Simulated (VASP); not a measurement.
# Ti2CN (R-3m) in VASP: a series of runs, part 2 of 2

VASP 6.6.1. The steps go on from the part before.

### Step 3. Single point, r2SCAN

This run uses another cell than the first one, of 9.44 Å³/atom.

File POSCAR:

```
Ti2CN
1.0
    1.4931631680      0.8620792279      4.8885551683
   -1.4931631680      0.8620792279      4.8885551683
    0.0000000000     -1.7241584557      4.8885551683
Ti C N
2 1 1
Direct
    0.7492300000      0.7492300000      0.7492300000
    0.2507700000      0.2507700000      0.2507700000
    0.0000000000      0.0000000000      0.0000000000
    0.5000000000      0.5000000000      0.5000000000
```

File INCAR.step1:

```
SYSTEM = Ti2CN
PREC     = Accurate       ! precision mode
ENCUT    = 520            ! plane-wave cutoff, eV
ISMEAR   = -1             ! smearing method
SIGMA    = 0.1            ! smearing width, eV
LREAL    = .FALSE.        ! projectors in reciprocal space
LASPH    = .TRUE.         ! aspherical terms in the spheres
NELM     = 60             ! most SCF steps
NBANDS   = 24             ! bands
GGA      = PE             ! functional
ALGO     = Normal         ! electronic algorithm
EDIFF    = 1E-4           ! SCF threshold, eV
LWAVE    = .TRUE.         ! write WAVECAR
LCHARG   = .FALSE.        ! write CHGCAR
```

File INCAR.step2:

```
SYSTEM = Ti2CN
PREC     = Accurate       ! precision mode
ENCUT    = 520            ! plane-wave cutoff, eV
EDIFF    = 1E-6           ! SCF threshold, eV
ISMEAR   = -1             ! smearing method
SIGMA    = 0.1            ! smearing width, eV
LREAL    = .FALSE.        ! projectors in reciprocal space
LASPH    = .TRUE.         ! aspherical terms in the spheres
NELM     = 60             ! most SCF steps
ALGO     = Normal         ! electronic algorithm
ISIF     = 2              ! what is computed and relaxed
LWAVE    = .FALSE.        ! write WAVECAR
LCHARG   = .TRUE.         ! write CHGCAR
METAGGA  = R2SCAN         ! meta-GGA
LMIXTAU  = .TRUE.       
LELF     = .TRUE.         ! ELF
LVHAR    = .TRUE.       
NBANDS   = 24             ! bands
ISTART   = 1
```

File KPOINTS:

```
Automatic mesh
0
G
  9 9 9
  0 0 0
```

Potentials or basis: VASP PAW PBE potentials, release 64 (Ti_sv, C, N).

Command:

```sh
$ cat potpaw_PBE.64/Ti_sv/POTCAR potpaw_PBE.64/C/POTCAR potpaw_PBE.64/N/POTCAR > POTCAR
$ cp INCAR.step1 INCAR
$ mpirun -np 1 vasp_std > vasp.out
$ cp INCAR.step2 INCAR
$ mpirun -np 1 vasp_std > vasp.out
```

OUTCAR:

```text
SYSTEM = Ti2CN
   PREC = Accurate
   ENCUT = 520
   EDIFF = 1E-6
   ISMEAR = -1
   LREAL = .FALSE.
   LASPH = .TRUE.
   NELM = 60
   ISIF = 2
   METAGGA = R2SCAN
   ISTART = 1

 ion  position               nearest neighbor table
   1  0.749  0.749  0.749-   3 2.11   3 2.11   3 2.11   4 2.12   4 2.12   4 2.12
   2  0.251  0.251  0.251-   3 2.11   3 2.11   3 2.11   4 2.12   4 2.12   4 2.12
   3  0.000  0.000  0.000-   1 2.11   1 2.11   2 2.11   2 2.11   1 2.11   2 2.11
   4  0.500  0.500  0.500-   2 2.12   2 2.12   1 2.12   1 2.12   2 2.12   1 2.12

  LATTYP: Found a trigonal (rhomboedric) cell.
 ALAT       =     5.1836944813
 COS(alpha) =     0.8340541090

  Lattice vectors:

 A1 = (   1.4931631680,   0.8620792279,   4.8885551683)
 A2 = (  -1.4931631680,   0.8620792279,   4.8885551683)
 A3 = (   0.0000000000,  -1.7241584557,   4.8885551683)

Analysis of symmetry for initial positions (statically):
=====================================================================
 Subroutine PRICEL returns:
 Original cell was already a primitive cell.

 Routine SETGRP: Setting up the symmetry group for a
 trigonal (rhombohedral) supercell.

 Subroutine GETGRP returns: Found 12 space group operations
 (whereof 12 operations were pure point group operations)
 out of a pool of 12 trial point group operations.

The static configuration has the point symmetry D_3d.

Analysis of symmetry for dynamics (positions and initial velocities):
=====================================================================
 Subroutine PRICEL returns:
 Original cell was already a primitive cell.

 Routine SETGRP: Setting up the symmetry group for a
 trigonal (rhombohedral) supercell.

 Subroutine GETGRP returns: Found 12 space group operations
 (whereof 12 operations were pure point group operations)
[... 120 lines left out ...]
   EFERMI =   0.00;   METHOD = LEGACY
   ISMEAR =    -1;   SIGMA  =   0.10  broadening in eV -4-tet -1-fermi 0-gaus
   EFERMI_NEDOS =   21; number of points for ismear=-14 and -15
   IALGO  =     38    algorithm
   IMIX   =      4    mixing-type and parameters
     AMIX     =   0.40;   BMIX     =  1.00
     AMIX_MAG =   1.60;   BMIX_MAG =  1.00
  volume/ion in A,a.u.               =       9.44        63.70
  Fermi-wavevector in a.u.,A,eV,Ry     =   1.565251  2.957896 33.334432  2.450012
  Thomas-Fermi vector in A             =   2.667755
   LORBIT       =      0    0 simple, 1 ext, 2 COOP (PROOUT), +10 PAW based schemes
   METAGGA = R2SCAN    functional components
   LHFCALC =     F    Hartree Fock is set to
   AEXX    =    0.0000 exact exchange contribution
   IVDW    =     0    specifies the selected vdW correction
   LEPSILON=     F    determine dielectric tensor
   LRPA    =     F    only Hartree local field effects (RPA)
 non-spin polarized calculation
  energy-cutoff  :      520.00
  volume of cell :       37.76
 maximum number of plane-waves:      1038
   NGX = 19   NGY = 19   NGZ = 19

 number of electron      33.0000001 magnetization

 Free energy of the ion-electron system (eV)
  ---------------------------------------------------
  ext. energy  EPLUGINS =         0.00000000
  ---------------------------------------------------
  free energy    TOTEN  =       -50.99484084 eV

  energy without entropy =      -50.95381764  energy(sigma->0) =      -50.97432924

 E-fermi :  11.2939     XC(G=0): -13.9794

 val. band max:       11.2839183749   @ k =   0.4444   0.0000   0.0000
 cond. band min:      11.3104479753   @ k =   0.3333   0.1111   0.0000
 fundamental gap:      0.0265296004
 Fermi energy:        11.2938692373

 k-point     1 :       0.0000    0.0000    0.0000
  band No.  band energies     occupation
      1     -48.5550      2.00000
      2     -48.4522      2.00000
      3     -24.1578      2.00000
      4     -23.5365      2.00000
      5     -23.5364      2.00000
      6     -23.4837      2.00000
[... 637 lines left out ...]
     23      14.5622      0.00000
     24      16.1949      0.00000

 [... further k-points ...]

------------------------ aborting loop because EDIFF is reached ----------------------------------------

  FORCE on cell =-STRESS in cart. coord.  units (eV):
  Direction    XX          YY          ZZ          XY          YZ          ZX
  --------------------------------------------------------------------------------------
  -------------------------------------------------------------------------------------
  Total        2.9150711      2.9150783      3.0650686      0.0000000      0.0000000      0.0000000
  in kB      123.7010852    123.7013925    130.0662347      0.0000000      0.0000000      0.0000000
  external PRESSURE =     125.8229041 kB  Pullay stress =       0.0000000 kB

 VOLUME and BASIS-vectors are now :
 -----------------------------------------------------------------------------
  energy-cutoff  :      520.00
  volume of cell :       37.76
      direct lattice vectors                 reciprocal lattice vectors
     1.493163168  0.862079228  4.888555168     0.334859586  0.193331032  0.068186473
    -1.493163168  0.862079228  4.888555168    -0.334859586  0.193331032  0.068186473
     0.000000000 -1.724158456  4.888555168     0.000000000 -0.386662064  0.068186473

 POSITION                                       TOTAL-FORCE (eV/Angst)
 -----------------------------------------------------------------------------------
      0.00000      0.00000     10.98796        -0.000000      0.000000      0.045918
      0.00000      0.00000      3.67771        -0.000000     -0.000000     -0.045918
      0.00000      0.00000      0.00000         0.000000     -0.000000     -0.000000
      0.00000      0.00000      7.33283        -0.000000     -0.000000     -0.000000
 -----------------------------------------------------------------------------------
    total drift:                                0.000000      0.000000     -0.000000

  FREE ENERGIE OF THE ION-ELECTRON SYSTEM (eV)
  ---------------------------------------------------
  free  energy   TOTEN  =       -50.9948408369 eV

  energy  without entropy=      -50.9538176432  energy(sigma->0) =      -50.97432924
```

OUTCAR.step1:

```text
SYSTEM = Ti2CN
   PREC = Accurate
   ENCUT = 520
   ISMEAR = -1
   LREAL = .FALSE.
   LASPH = .TRUE.
[... 876 lines left out ...]
      0.00000      0.00000      3.67771         0.000000     -0.000000     -0.086246
      0.00000      0.00000      0.00000         0.000000     -0.000000      0.000000
      0.00000      0.00000      7.33283         0.000000      0.000000      0.000000
 -----------------------------------------------------------------------------------
    total drift:                                0.000000      0.000000     -0.000000

  FREE ENERGIE OF THE ION-ELECTRON SYSTEM (eV)
  ---------------------------------------------------
  free  energy   TOTEN  =       -38.4282136124 eV

  energy  without entropy=      -38.3855398980  energy(sigma->0) =      -38.40687676
```

It took 18 min on 1 thread of Intel Xeon 8259CL, shared host; peak memory 0.31 GiB.

What came out:

```
Free energy            : -50.9948 eV
Pressure               : 12.6 GPa
Largest force          : 0.046 eV/Å
Band gap on the k mesh : zero (an odd number of electrons rules out a gap without spin polarisation)
```

Forces on the atoms (eV/Å):
```
Ti   0.000  0.000  0.046
Ti   0.000  0.000 -0.046
C    0.000  0.000  0.000
N    0.000  0.000  0.000
```

Levels at points of the mesh, in eV from the Fermi level:
```
           k point  band 14  band 15  band 16  band 17  band 18  band 19
(0.00, 0.00, 0.00)    -0.70    -0.49    -0.49    -0.14    -0.12    -0.12
```

Caveat: the cell stands under pressure; the PAW data sets were made with another functional, which shifts forces and pressure a little.

### Step 4. Single point, r2SCAN

This run uses another cell than the first one, of 9.64 Å³/atom.

File POSCAR:

```
Ti2CN
1.0
    1.5034611704      0.8680247897      4.9222704073
   -1.5034611704      0.8680247897      4.9222704073
    0.0000000000     -1.7360495794      4.9222704073
Ti C N
2 1 1
Direct
    0.7492300000      0.7492300000      0.7492300000
    0.2507700000      0.2507700000      0.2507700000
    0.0000000000      0.0000000000      0.0000000000
    0.5000000000      0.5000000000      0.5000000000
```

File INCAR.step1:

```
SYSTEM = Ti2CN
ALGO     = Normal         ! electronic algorithm
EDIFF    = 1E-4           ! SCF threshold, eV
ENCUT    = 520            ! plane-wave cutoff, eV
GGA      = PE             ! functional
ISMEAR   = -1             ! smearing method
LASPH    = .True.         ! aspherical terms in the spheres
LCHARG   = .False.        ! write CHGCAR
LREAL    = .False.        ! projectors in reciprocal space
LWAVE    = .True.         ! write WAVECAR
NBANDS   = 24             ! bands
NELM     = 60             ! most SCF steps
PREC     = Accurate       ! precision mode
SIGMA    = 0.1            ! smearing width, eV
```

File INCAR.step2:

```
SYSTEM = Ti2CN
ALGO     = Normal         ! electronic algorithm
EDIFF    = 1E-6           ! SCF threshold, eV
ENCUT    = 520            ! plane-wave cutoff, eV
ISIF     = 2              ! what is computed and relaxed
ISMEAR   = -1             ! smearing method
ISTART   = 1            
LASPH    = .True.         ! aspherical terms in the spheres
LCHARG   = .False.        ! write CHGCAR
LMIXTAU  = .True.       
LREAL    = .False.        ! projectors in reciprocal space
LWAVE    = .False.        ! write WAVECAR
METAGGA  = R2SCAN         ! meta-GGA
NBANDS   = 24             ! bands
NELM     = 60             ! most SCF steps
PREC     = Accurate       ! precision mode
SIGMA    = 0.1            ! smearing width, eV
```

File KPOINTS:

```
k-points
0
Gamma
  9 9 9
  0 0 0
```

Command:

```sh
$ cat potpaw_PBE.64/Ti_sv/POTCAR potpaw_PBE.64/C/POTCAR potpaw_PBE.64/N/POTCAR > POTCAR
$ cp INCAR.step1 INCAR
$ mpirun -np 1 vasp_std > vasp.out
$ cp INCAR.step2 INCAR
$ mpirun -np 1 vasp_std > vasp.out
```

Run time: 17 min. Hardware: 1 thread of Intel Xeon 8259CL, shared host; peak memory 0.31 GiB.

It converged, with:

```
Free energy            : -51.0415 eV
Pressure               : 6.1 GPa
Largest force          : 0.007 eV/Å
Band gap on the k mesh : zero (an odd number of electrons rules out a gap without spin polarisation)
```

Forces on the atoms (eV/Å):
```
Ti   0.000  0.000  0.007
Ti   0.000  0.000 -0.007
C    0.000  0.000  0.000
N    0.000  0.000  0.000
```

Stress tensor (GPa, compression positive):
```
5.89 0.00 0.00
0.00 5.89 0.00
0.00 0.00 6.46
```

Levels at points of the mesh, in eV from the Fermi level:
```tsv
k point	band 12	band 13	band 14	band 15	band 16	band 17	band 18	band 19	band 20	band 21
(0.00, 0.00, 0.00)	-4.94	-4.94	-0.69	-0.48	-0.48	-0.13	-0.11	-0.11	0.93	0.93
```

Caveat: the cell stands under pressure; the PAW data sets were made with another functional, which shifts forces and pressure a little.

### Step 5. Single point, r2SCAN

This run uses another cell than the first one, of 9.83 Å³/atom.

File POSCAR:

```
Ti2CN
1.0
    1.5136200000      0.8738900000      4.9555300000
   -1.5136200000      0.8738900000      4.9555300000
    0.0000000000     -1.7477800000      4.9555300000
Ti C N
2 1 1
Direct
    0.7492300000      0.7492300000      0.7492300000
    0.2507700000      0.2507700000      0.2507700000
    0.0000000000      0.0000000000      0.0000000000
    0.5000000000      0.5000000000      0.5000000000
```

File INCAR.step1:

```
SYSTEM = Ti2CN
ALGO = Normal
EDIFF = 1E-4
ENCUT = 520
GGA = PE
ISMEAR = -1
LASPH = .True.
LCHARG = .False.
LREAL = .False.
LWAVE = .True.
NBANDS = 24
NELM = 80
PREC = Accurate
SIGMA = 0.1
```

File INCAR.step2:

```
SYSTEM = Ti2CN
ALGO = Normal
EDIFF = 1E-6
ENCUT = 520
ISIF = 2
ISMEAR = -1
ISTART = 1
LASPH = .True.
LCHARG = .True.
LELF = .True.
LMIXTAU = .True.
LREAL = .False.
LVHAR = .True.
LWAVE = .False.
METAGGA = R2SCAN
NBANDS = 24
NELM = 80
PREC = Accurate
SIGMA = 0.1
```

KPOINTS is that of step 4.

Potentials or basis: VASP PAW PBE potentials, release 64 (Ti_sv, C, N).

Command:

```sh
$ cat potpaw_PBE.64/Ti_sv/POTCAR potpaw_PBE.64/C/POTCAR potpaw_PBE.64/N/POTCAR > POTCAR
$ cp INCAR.step1 INCAR
$ mpirun -np 1 vasp_std > vasp.out
$ cp INCAR.step2 INCAR
$ mpirun -np 1 vasp_std > vasp.out
```

OUTCAR:

```text
SYSTEM = Ti2CN
   EDIFF = 1E-6
   ENCUT = 520
   ISIF = 2
   ISMEAR = -1
   ISTART = 1
   LASPH = .True.
   LREAL = .False.
   METAGGA = R2SCAN
   NELM = 80
   PREC = Accurate

 ion  position               nearest neighbor table
   1  0.749  0.749  0.749-   3 2.14   3 2.14   3 2.14   4 2.15   4 2.15   4 2.15
   2  0.251  0.251  0.251-   3 2.14   3 2.14   3 2.14   4 2.15   4 2.15   4 2.15
   3  0.000  0.000  0.000-   1 2.14   1 2.14   2 2.14   2 2.14   1 2.14   2 2.14
   4  0.500  0.500  0.500-   2 2.15   2 2.15   1 2.15   1 2.15   2 2.15   1 2.15

[... 848 lines left out ...]
  --------------------------------------------------------------------------------------
  -------------------------------------------------------------------------------------
  Total        0.0053052      0.0053052      0.1318342      0.0000000     -0.0000000      0.0000000
  in kB        0.2161194      0.2161199      5.3706122      0.0000000     -0.0000000      0.0000000
  external PRESSURE =       1.9342838 kB  Pullay stress =       0.0000000 kB

 VOLUME and BASIS-vectors are now :
 -----------------------------------------------------------------------------
  energy-cutoff  :      520.00
  volume of cell :       39.33
      direct lattice vectors                 reciprocal lattice vectors
     1.513620000  0.873890000  4.955530000     0.330333902  0.190718130  0.067264921
    -1.513620000  0.873890000  4.955530000    -0.330333902  0.190718130  0.067264921
     0.000000000 -1.747780000  4.955530000     0.000000000 -0.381436260  0.067264921

 POSITION                                       TOTAL-FORCE (eV/Angst)
 -----------------------------------------------------------------------------------
      0.00000      0.00000     11.13850        -0.000000     -0.000000     -0.029459
      0.00000      0.00000      3.72809        -0.000000      0.000000      0.029459
      0.00000      0.00000      0.00000        -0.000000     -0.000000      0.000000
      0.00000      0.00000      7.43330         0.000000     -0.000000     -0.000000
 -----------------------------------------------------------------------------------
    total drift:                                0.000000      0.000000     -0.000000

  FREE ENERGIE OF THE ION-ELECTRON SYSTEM (eV)
  ---------------------------------------------------
  free  energy   TOTEN  =       -51.0575829770 eV

  energy  without entropy=      -51.0146052187  energy(sigma->0) =      -51.03609410
```

OUTCAR.step1:

```text
SYSTEM = Ti2CN
   EDIFF = 1E-4
   ENCUT = 520
   GGA = PE
   ISMEAR = -1
   LASPH = .True.
[... 876 lines left out ...]
      0.00000      0.00000      3.72809         0.000000     -0.000000     -0.010866
      0.00000      0.00000      0.00000         0.000000     -0.000000     -0.000000
      0.00000      0.00000      7.43330        -0.000000     -0.000000     -0.000000
 -----------------------------------------------------------------------------------
    total drift:                                0.000000      0.000000     -0.000000

  FREE ENERGIE OF THE ION-ELECTRON SYSTEM (eV)
  ---------------------------------------------------
  free  energy   TOTEN  =       -38.4995585996 eV

  energy  without entropy=      -38.4548308467  energy(sigma->0) =      -38.47719472
```

Run time: 15 min. Hardware: 1 thread of Intel Xeon 8259CL, shared host; peak memory 0.31 GiB.

What came out:

| Quantity | Value |
| --- | --- |
| Free energy | -51.0576 eV |
| Pressure | 0.2 GPa |
| Largest force | 0.029 eV/Å |
| Band gap on the k mesh | zero (an odd number of electrons rules out a gap without spin polarisation) |

Forces on the atoms (eV/Å):
```
Ti   0.000  0.000 -0.029
Ti   0.000  0.000  0.029
C    0.000  0.000  0.000
N    0.000  0.000  0.000
```

Stress tensor (GPa, compression positive):
```
0.02 0.00 0.00
0.00 0.02 0.00
0.00 0.00 0.54
```

Caveat: the PAW data sets were made with another functional, which shifts forces and pressure a little.

### Step 6. Overview

```csv
cell,gap on the mesh (eV),pressure (GPa),largest force (eV/Å)
"a = 5.147 Å, angles 33.5°, 4 atoms",none,19.8,0.09
"a = 5.184 Å, angles 33.5°, 4 atoms",none,12.6,0.05
"a = 5.219 Å, angles 33.5°, 4 atoms",none,6.1,0.01
"a = 5.255 Å, angles 33.5°, 4 atoms",none,0.2,0.03
```

Alike in all rows: task single point; level r2SCAN; potentials or basis VASP PAW PBE potentials, release 64 (Ti_sv, C, N); no spin polarisation; k mesh 9 × 9 × 9; cutoff (eV) 520; smearing fermi-dirac 0.1 eV.

Caveats: the PAW data sets were made with another functional, which shifts forces and pressure a little; the cell stands under pressure (at least some runs).

Total energies depend on the potentials used, so only differences within one code and one set of settings carry meaning.
